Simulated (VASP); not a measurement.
# KCl, self-consistent run: which settings are enough?

KCl, Fm-3m (no. 225), 2 atoms in the cell. HSEsol; PAW potentials K_sv, Cl (PBE set). VASP 6.6.1.

Wanted: levels at the zone centre within 0.01 eV.

What the run is for: levels; Accuracy asked: standard.

Levels at the zone centre: counted from the valence top at that point.

POSCAR:
```
KCl
1.0
    0.0000000000      3.1464700000      3.1464700000
    3.1464700000      0.0000000000      3.1464700000
    3.1464700000      3.1464700000      0.0000000000
K Cl
1 1
Direct
    0.0000000000      0.0000000000      0.0000000000
    0.5000000000      0.5000000000      0.5000000000
```

The series start from Plane-wave cutoff (eV): 340; k-point mesh: 4 × 4 × 4; FFT grid for exact exchange (PRECFOCK): Normal; Reduction of the exchange mesh (NKRED): 1; Electronic threshold (eV): 1e-6; Electronic algorithm: ALGO=Normal. Each series keeps the choices made before it, and each single choice may use up half of a tolerance. Times cover all steps of a run.

## Plane-wave cutoff (eV)

| Plane-wave cutoff (eV) | Levels at the zone centre, largest deviation (eV) | Time (s) |
|---|---|---|
| 260 | 0.003 | 79 |
| 300 | 0.001 | 104 |
| 340 | 0.000 | 150 |
| 390 | 0.001 | 153 |
| 470 | 0.001 | 146 |
| 590 (reference) | 0.000 | 334 |

Chosen: 260, the loosest value from which every tighter one stays within half of the tolerance.

## k-point mesh

| k-point mesh | Levels at the zone centre, largest deviation (eV) | Time (s) |
|---|---|---|
| 2 × 2 × 2 | 0.040 | 12 |
| 4 × 4 × 4 | 0.001 | 79 |
| 6 × 6 × 6 (reference) | 0.000 | 498 |

Chosen: 4 × 4 × 4.

## FFT grid for exact exchange (PRECFOCK)

| FFT grid for exact exchange (PRECFOCK) | Levels at the zone centre, largest deviation (eV) | Time (s) |
|---|---|---|
| Fast | 0.000 | 32 |
| Normal | 0.000 | 79 |
| Accurate (reference) | 0.000 | 134 |

Chosen: Fast.

## Reduction of the exchange mesh (NKRED)

| Reduction of the exchange mesh (NKRED) | Levels at the zone centre, largest deviation (eV) | Time (s) |
|---|---|---|
| 2 | 0.077 | 11 |
| 1 (reference) | 0.000 | 32 |

Chosen: 1; the next looser run is off by more than half of the tolerance, so convergence isn't shown beyond this value.

## Electronic threshold (eV)

| Electronic threshold (eV) | Levels at the zone centre, largest deviation (eV) | Time (s) |
|---|---|---|
| 0.001 | 0.009 | 19 |
| 0.0001 | 0.001 | 30 |
| 1e-5 | 0.001 | 34 |
| 1e-6 | 0.000 | 32 |
| 1e-7 | 0.000 | 55 |
| 1e-8 (reference) | 0.000 | 62 |

Chosen: 0.0001.

## Electronic algorithm

| Electronic algorithm | Levels at the zone centre, largest deviation (eV) | Time (s) |
|---|---|---|
| ALGO=Normal | 0.000 | 30 |
| ALGO=Normal LFOCKACE=False | 0.000 | 54 |
| ALGO=All ISEARCH=1 | 0.002 | 63 |
| ALGO=All ISEARCH=0 | 0.002 | 64 |
| ALGO=Damped TIME=0.4 | 0.000 | 40 |
| ALGO=Damped TIME=0.1 | 0.003 | 61 |
| ALGO=All ISEARCH=1 LSUBROT=True | 0.002 | 69 |

Chosen: ALGO=Normal; no other choice that stays within half of the tolerance saves 30 % of the time.

A joint check of all choices isn't shown.

## The input

INCAR.step1:
```
SYSTEM = KCl
ISMEAR = 0
SIGMA = 0.03
LWAVE = .True.
LCHARG = .False.
ISIF = 2
PREC = Accurate
LASPH = .True.
LREAL = .False.
ALGO = Normal
EDIFF = 1E-5
NELM = 120
GGA_COMPAT = .False.
ENCUT = 260
EFERMI = MIDGAP
GGA = PE
```

INCAR.step2, as INCAR.step1 but for:
```
- LWAVE = .True.
- EDIFF = 1E-5
- GGA = PE
+ GGA = PS
+ LHFCALC = .True.
+ HFSCREEN = 0.2
+ LWAVE = .False.
+ EDIFF = 1E-4
+ PRECFOCK = Fast
+ ISTART = 1
```

KPOINTS:
```
Automatic mesh
0
Gamma
  4 4 4
  0 0 0
```

Commands (each step's output is kept before the next begins):
```
cat potpaw_PBE.64/K_sv/POTCAR potpaw_PBE.64/Cl/POTCAR > POTCAR
cp INCAR.step1 INCAR
mpirun -np 1 vasp_std > vasp.out
cp INCAR.step2 INCAR
mpirun -np 1 vasp_std > vasp.out
```

The chosen input took VASP 6.6.1 30 s on 1 core (Intel Xeon Platinum 8124M @ 3.00GHz (Skylake/Cascade Lake)), a shared host.

## An input that fails: too few electronic steps

The electronic loop stops at its limit of 4 steps.

Changes against the starting input:
```
- NELM = 120
+ NELM = 4
```
